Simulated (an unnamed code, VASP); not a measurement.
# LiCl (60-degree jump of the V_K centre in LiCl): VASP beside the unnamed code, part 2 of 3

One calculation is typed for both programs; each brings its own data sets. How far apart do they land? The unnamed-code run is a path of several images between two structures; VASP solves one of them, and the two are compared there.

VASP 6.6.1 and the unnamed code.

So far: Starting point; the unnamed code: path of images, PBE0 form with 10 % exact exchange.

In doubt: the hybrid run may have settled on a false gap or state (step 2), so the values of those runs are not to be relied on.

**3. VASP: single point, PBE0 form with 10 % exact exchange, pair 1**

Level of this step: PBE0 form with an exact-exchange share of 0.1, spin-polarised from a ferromagnetic start; plane waves and PAW (Li_sv, Cl) (VASP).

The same cell, functional, mesh and smearing now go to VASP, with its own data sets.

Lines of VASP's logs that name or quote its potential files are left out.

The run reads the wave functions of an earlier VASP run, which isn't shown here.

Contents of INCAR:

```
SYSTEM = LiCl
PREC = Accurate
ENCUT = 650
EDIFF = 1E-06
NELM = 100
ISMEAR = -1
SIGMA = 0.01
LREAL = Auto
ALGO = Normal
LHFCALC = .TRUE.
AEXX = 0.1
GGA = PE
LASPH = .TRUE.
NELECT = 159
NBANDS = 101
ISPIN = 2
MAGMOM = 0 0 0 0 0 0 0 0 0 0 0 0 0 0 0 0 0.04 0.06 0.05 0.06 0.06 0.05 0.05 0.05 0.05 0.05 0.07 0.05 0.06 0.05 0.05 0.06
PRECFOCK = Fast
LORBIT = 11
LWAVE = .FALSE.
LCHARG = .FALSE.
ISIF = 2
NUPDOWN = 1
```

Contents of POSCAR:

```
LiCl
1.0
   -5.1502570244      5.1502570244      5.1502570244
    5.1502570244     -5.1502570244      5.1502570244
    5.1502570244      5.1502570244     -5.1502570244
Li Cl
16 16
Direct
    0.0007820969      0.0003147416      0.0003147416
    0.0003744473      0.2501872225      0.7501872201
    0.0007820969      0.5004673529      0.5004673529
    0.0003744473      0.7501872201      0.2501872225
    0.2500000474      0.0012492580      0.7487508840
    0.2500000474      0.2486069130      0.5013932291
    0.2500000474      0.5013932291      0.2486069130
    0.2500000474      0.7487508840      0.0012492580
    0.4996256474      0.9998128249      0.4998128225
    0.4992179978      0.2495326920      0.2495326920
    0.4996256474      0.4998128225      0.9998128249
    0.4992179978      0.7496853034      0.7496853034
    0.7500343151      0.9987939437      0.2512402767
    0.7500343151      0.2512402767      0.9987939437
    0.7499656778      0.4987596712      0.7512061013
    0.7499656778      0.7512061013      0.4987596712
    0.9999085483      0.9999771856      0.4999314574
    0.9998567062      0.2499284004      0.2499284004
    0.9999085483      0.4999314574      0.9999771856
    0.9997071991      0.7498536445      0.7498536445
    0.2500000474      0.0001407697      0.2498390845
    0.2500000474      0.2498390845      0.0001407697
    0.2500000474      0.5001609605      0.7498592753
    0.2500000474      0.7498592753      0.5001609605
    0.5002928956      0.0001464005      0.0001464005
    0.5000913523      0.2500685876      0.7500228594
    0.5001433885      0.5000717416      0.5000717416
    0.5000913523      0.7500228594      0.2500685876
    0.7500000450      0.9998473863      0.7501526587
    0.7499999479      0.2501525640      0.4998473839
    0.7499999479      0.4998473839      0.2501525640
    0.7500000450      0.7501526587      0.9998473863
```

Contents of KPOINTS:

```
Automatic mesh
0
Gamma
1 1 1
0 0 0
```

PAW data sets: Li_sv and Cl (PBE family, release 64).

Run with:

```console
> export OMP_NUM_THREADS=3
> mpirun -np 1 vasp_gam
```

Numbers of over 12 decimals in the logs are rounded to 6 here.

The log of the run:

```text
[banner, memory and clock lines left out]
running    1 mpi-ranks, on    1 nodes
[...]
Offloading initialized ...    1 GPUs detected
[...]
LDA part: xc-table for (Slater+PW92), standard interpolation
 found WAVECAR, reading the header
 POSCAR, INCAR and KPOINTS ok, starting setup
[...]
reading WAVECAR
 the WAVECAR file was read successfully
 initial charge from wavefunction
 entering main loop
       N       E                     dE             d eps       ncg     rms          rms(c)
DAV:   1    -0.128668214501E+03   -0.12867E+03   -0.30586E-01   424   0.220E+00    0.111E+00
DAV:   2    -0.128814104863E+03   -0.14589E+00   -0.59193E-02   544   0.735E-01    0.660E-01
DAV:   3    -0.128821986983E+03   -0.78821E-02   -0.14241E-02   544   0.322E-01    0.370E-01
DAV:   4    -0.128820826675E+03    0.11603E-02   -0.36822E-03   544   0.126E-01    0.219E-01
[...]
DAV:   9    -0.128820333726E+03   -0.12876E-05   -0.23016E-05   464   0.757E-03    0.171E-02
DAV:  10    -0.128820333979E+03   -0.25296E-06   -0.10541E-05   440   0.780E-03    0.945E-03
DAV:  11    -0.128820333859E+03    0.11991E-06   -0.39372E-06   432   0.584E-03
   1 F= -.12882033E+03 E0= -.12882033E+03  d E =-.238882E-11  mag=     1.0000
```

OUTCAR, selected parts (step 3):

```text
  Total       -9.5499261     -8.1503383     -8.1636477      0.0128797     -2.9573927      0.0127822
  in kB      -28.0003778    -23.8967873    -23.9358105      0.0377633     -8.6710737      0.0374773
  external PRESSURE =     -25.2776585 kB  Pullay stress =       0.0000000 kB

 POSITION                                       TOTAL-FORCE (eV/Angst)
 -----------------------------------------------------------------------------------
     -0.00079      0.00403      0.00403         0.001605     -0.008496     -0.008511
      5.15026      2.57706     -2.57320         0.000002     -0.005856     -0.005876
      5.15104      0.00403      0.00403        -0.001610     -0.008493     -0.008509
      5.15026     -2.57320      2.57706        -0.000002     -0.005860     -0.005874
      2.57513      5.13739     -2.56226         0.000000      0.007660     -0.007683
      2.57513      2.58948     -0.01435         0.000001     -0.008521      0.008547
      2.57513     -0.01435      2.58948         0.000000      0.008521     -0.008548
      2.57513     -2.56226      5.13739         0.000001     -0.007661      0.007683
      5.15026     -0.00193      5.14833         0.000003      0.005859      0.005874
     -0.00079      2.57110      2.57110         0.001610      0.008495      0.008512
      5.15026      5.14833     -0.00193        -0.000000      0.005855      0.005877
      5.15104      2.57110      2.57110        -0.001604      0.008492      0.008510
      2.57513      0.01278      7.71296        -0.000004     -0.008092      0.007652
      2.57513      7.71296      0.01278        -0.000004      0.007631     -0.008122
[...]
-----------------------------------------------------------------------------------
    total drift:                               -0.000006      0.000016     -0.000011

  FREE ENERGIE OF THE ION-ELECTRON SYSTEM (eV)
  ---------------------------------------------------
  free  energy   TOTEN  =      -128.8203338589 eV

  energy  without entropy=     -128.8203338589  energy(sigma->0) =     -128.82033386

 magnetization (x)
# of ion       s       p       d       tot
------------------------------------------
    1       -0.000   0.000   0.000  -0.000
    2       -0.000   0.000   0.000  -0.000
    3       -0.000   0.000   0.000  -0.000
    4       -0.000   0.000   0.000  -0.000
    5       -0.000   0.000   0.000  -0.000
    6       -0.000   0.000   0.000  -0.000
    7       -0.000   0.000   0.000  -0.000
    8       -0.000   0.000   0.000  -0.000
    9       -0.000   0.000   0.000  -0.000
   10       -0.000   0.000   0.000  -0.000
   11       -0.000   0.000   0.000  -0.000
   12       -0.000   0.000   0.000  -0.000
   13       -0.000   0.000   0.000  -0.000
[...]
--------------------------------------------------
tot          0.016   0.798   0.000   0.814

[... 3 further parts left out ...]
[key lines of the parts left out:]
E-fermi :   0.1748
```

The k-mesh is coarse for unscreened exact exchange, which converges slowly with it.

**4. Comparison**

Known differences besides the potentials themselves: exact exchange at q = 0 is treated differently, which shows on coarse meshes; VASP keeps PBE cores, the unnamed code makes them for the functional; the cutoff is 420 eV in the unnamed code and 650 eV in VASP (PREC = Accurate, projectors in real space); VASP takes a coarser grid for exact exchange (PRECFOCK = Fast). Total energies have different zeros and are not compared.

The largest component of a force difference here is 3 meV/Å. Moments aren't recorded for both runs of this pair, so they may hold unlike magnetic states. The cell carries a charge of +1 e against a uniform background, so its pressure also hangs on how the neutralising background is counted, and in a defect's cell a gap may be the spacing between its levels.

**5. The unnamed code: path of images, PBE0 form with 10 % exact exchange**

A single point takes one fixed geometry, so differences don't come from the geometry; what else differs is listed under the comparison.

The unnamed-code run is a path of several images between two structures; VASP solves one of them, and the two are compared there.

This is the run of step 2 again, met here at its other cell.

**6. VASP: single point, PBE0 form with 10 % exact exchange, pair 2**

The same cell, functional, mesh and smearing now go to VASP, with its own data sets.

The run reads the wave functions of an earlier VASP run, which isn't shown here.

INCAR is that of step 3.

Contents of POSCAR:

```
LiCl
1.0
   -5.1502570244      5.1502570244      5.1502570244
    5.1502570244     -5.1502570244      5.1502570244
    5.1502570244      5.1502570244     -5.1502570244
Li Cl
16 16
Direct
    0.0006089016      0.0005857960      0.0003702728
    0.0008730632      0.2501304292      0.7495234668
    0.0003577491      0.5000832944      0.5001954248
    0.9996438042      0.7501479017      0.2507700089
    0.2501539232      0.0008486955      0.7495243406
    0.2493626034      0.2493402745      0.5014495369
    0.2498262696      0.5003418252      0.2491247512
    0.2506813726      0.7494295880      0.0000762098
    0.5001071767      0.0003348377      0.5001958131
    0.5003668725      0.2498031640      0.2491239746
    0.4997795232      0.4997560292      0.9998681619
    0.4990482005      0.7498621878      0.7505016704
    0.7501711044      0.9996210869      0.2507691352
    0.7482832375      0.2486228345      0.9984731830
    0.7498855847      0.4990250948      0.7505007967
    0.7506468088      0.7506224411      0.4988140374
    0.0000031066      0.9999796127      0.4999866973
    0.0000590262      0.2500010182      0.2499392737
    0.0000880539      0.5001494076      0.0001173728
    0.9998373868      0.7499636390      0.7500586828
    0.2500246092      0.0000358235      0.2499392737
    0.2499800484      0.2499563602      0.0001961067
    0.2500947028      0.5001631934      0.7499965500
    0.2501368366      0.7499664544      0.5000593151
    0.5001723191      0.0000641716      0.0001169845
    0.5001862019      0.2500711118      0.7499963558
    0.5001676592      0.5001441652      0.5001268845
    0.5000295107      0.7500482950      0.2501661556
    0.7499868418      0.9998136986      0.7500581974
    0.7499899484      0.2501131485      0.5000593151
    0.7500717890      0.5000064051      0.2501659614
    0.7501368343      0.7501131461      0.9999025291
```

KPOINTS is that of step 3.

The log of the run:

```text
[... set-up lines as in an earlier step ...]
 entering main loop
       N       E                     dE             d eps       ncg     rms          rms(c)
DAV:   1    -0.128660687429E+03   -0.12866E+03   -0.30921E-01   440   0.220E+00    0.852E-01
DAV:   2    -0.128731459199E+03   -0.70772E-01   -0.31674E-02   528   0.494E-01    0.938E-01
DAV:   3    -0.128824056967E+03   -0.92598E-01   -0.37811E-02   504   0.554E-01    0.464E-01
DAV:   4    -0.128821672579E+03    0.23844E-02   -0.65749E-03   544   0.225E-01    0.259E-01
[...]
DAV:   8    -0.128820716170E+03    0.13225E-04   -0.27086E-05   496   0.160E-02    0.286E-02
DAV:   9    -0.128820712931E+03    0.32391E-05   -0.74505E-06   456   0.796E-03    0.181E-02
DAV:  10    -0.128820712271E+03    0.65983E-06   -0.30970E-06   256   0.507E-03
   1 F= -.12882071E+03 E0= -.12882071E+03  d E =-.598548E-11  mag=     1.0000
```

From OUTCAR (step 6):

```text
  Total       -9.1696888     -9.0863509     -7.6376840     -0.9146591     -2.0147402     -1.8362081
  in kB      -26.8855223    -26.6411758    -22.3936850     -2.6817799     -5.9072173     -5.3837612
  external PRESSURE =     -25.3067944 kB  Pullay stress =       0.0000000 kB

 POSITION                                       TOTAL-FORCE (eV/Angst)
 -----------------------------------------------------------------------------------
      0.00179      0.00203      0.00425        -0.002153     -0.000878     -0.005730
      5.14398      2.57650     -2.56751         0.008892     -0.002954     -0.006589
      5.14985      0.00242      0.00126         0.000650     -0.004875     -0.000131
      0.00656      2.57650      7.72035        -0.008747     -0.003384     -0.000341
      2.57626      5.14423     -2.56752        -0.003217      0.005625     -0.008086
      2.58248      2.58271     -0.01415        -0.007946     -0.009691      0.012020
      2.57328     -0.00716      2.58050         0.004944      0.005588     -0.002330
      2.56907     -2.56829      5.15044         0.006299     -0.005597     -0.001791
      0.00218      5.15009      0.00127        -0.004676      0.000743      0.000090
     -0.00741      2.57352      2.58052         0.008372      0.005322     -0.000055
      5.14946      5.14970     -0.00171         0.003938      0.005562      0.003833
      5.15703      2.57352      2.56693        -0.010119      0.004210      0.007457
      2.57626      0.00679      7.72035        -0.003297     -0.004981      0.001781
      2.56901      7.71577     -0.00807         0.010430      0.012935      0.010775
[...]
-----------------------------------------------------------------------------------
    total drift:                               -0.001545     -0.009618     -0.002622

  FREE ENERGIE OF THE ION-ELECTRON SYSTEM (eV)
  ---------------------------------------------------
  free  energy   TOTEN  =      -128.8207122713 eV

  energy  without entropy=     -128.8207122713  energy(sigma->0) =     -128.82071227

 magnetization (x)
# of ion       s       p       d       tot
------------------------------------------
    1       -0.000   0.000   0.000  -0.000
    2       -0.000   0.000   0.000  -0.000
    3       -0.000   0.000   0.000  -0.000
    4       -0.000   0.000   0.000  -0.000
    5       -0.000   0.000   0.000  -0.000
    6       -0.000   0.000   0.000  -0.000
    7       -0.000   0.000   0.000  -0.000
    8       -0.000   0.000   0.000  -0.000
    9       -0.000   0.000   0.000  -0.000
   10       -0.000   0.000   0.000  -0.000
   11       -0.000   0.000   0.000  -0.000
   12       -0.000   0.000   0.000  -0.000
   13       -0.000   0.000   0.000  -0.000
[...]
--------------------------------------------------
tot          0.016   0.799   0.000   0.814

[... 2 parts as in an earlier step ...]

[... 1 further part left out ...]
[key lines of the parts left out:]
E-fermi :   0.1589
```

The run ends at a pressure of -2.53 GPa, with forces up to 0.020 eV/Å.

**7. Differences**

The largest component of a force difference here is 3 meV/Å. Moments aren't recorded for both runs of this pair, so they may hold unlike magnetic states. The cell carries a charge of +1 e against a uniform background, so its pressure also hangs on how the neutralising background is counted, and in a defect's cell a gap may be the spacing between its levels.

**8. The unnamed code: path of images, PBE0 form with 10 % exact exchange**

With cell and atoms fixed, the geometry can't cause a difference; cores, projectors, grids and the points listed under the comparison can.

The unnamed-code run is a path of several images between two structures; VASP solves one of them, and the two are compared there.

This is the run of step 2 again, met here at its other cell.

(Continued in part 3 of 3.)

[Lines on the potential files, build, host, timing and source positions are cut from VASP's logs without a mark.]

[Logs are printed without paths, hosts, clocks, repeated set-up lines and the standing remarks that a program may print on its own settings, such as how far it seeks lower states.]

[Hosts, paths, dates, database ids (printed as entryN), source tags and the programs' standing remarks are cut or masked in the printed files.]

[VASP runs that did not converge can be left out without a line of their own.]
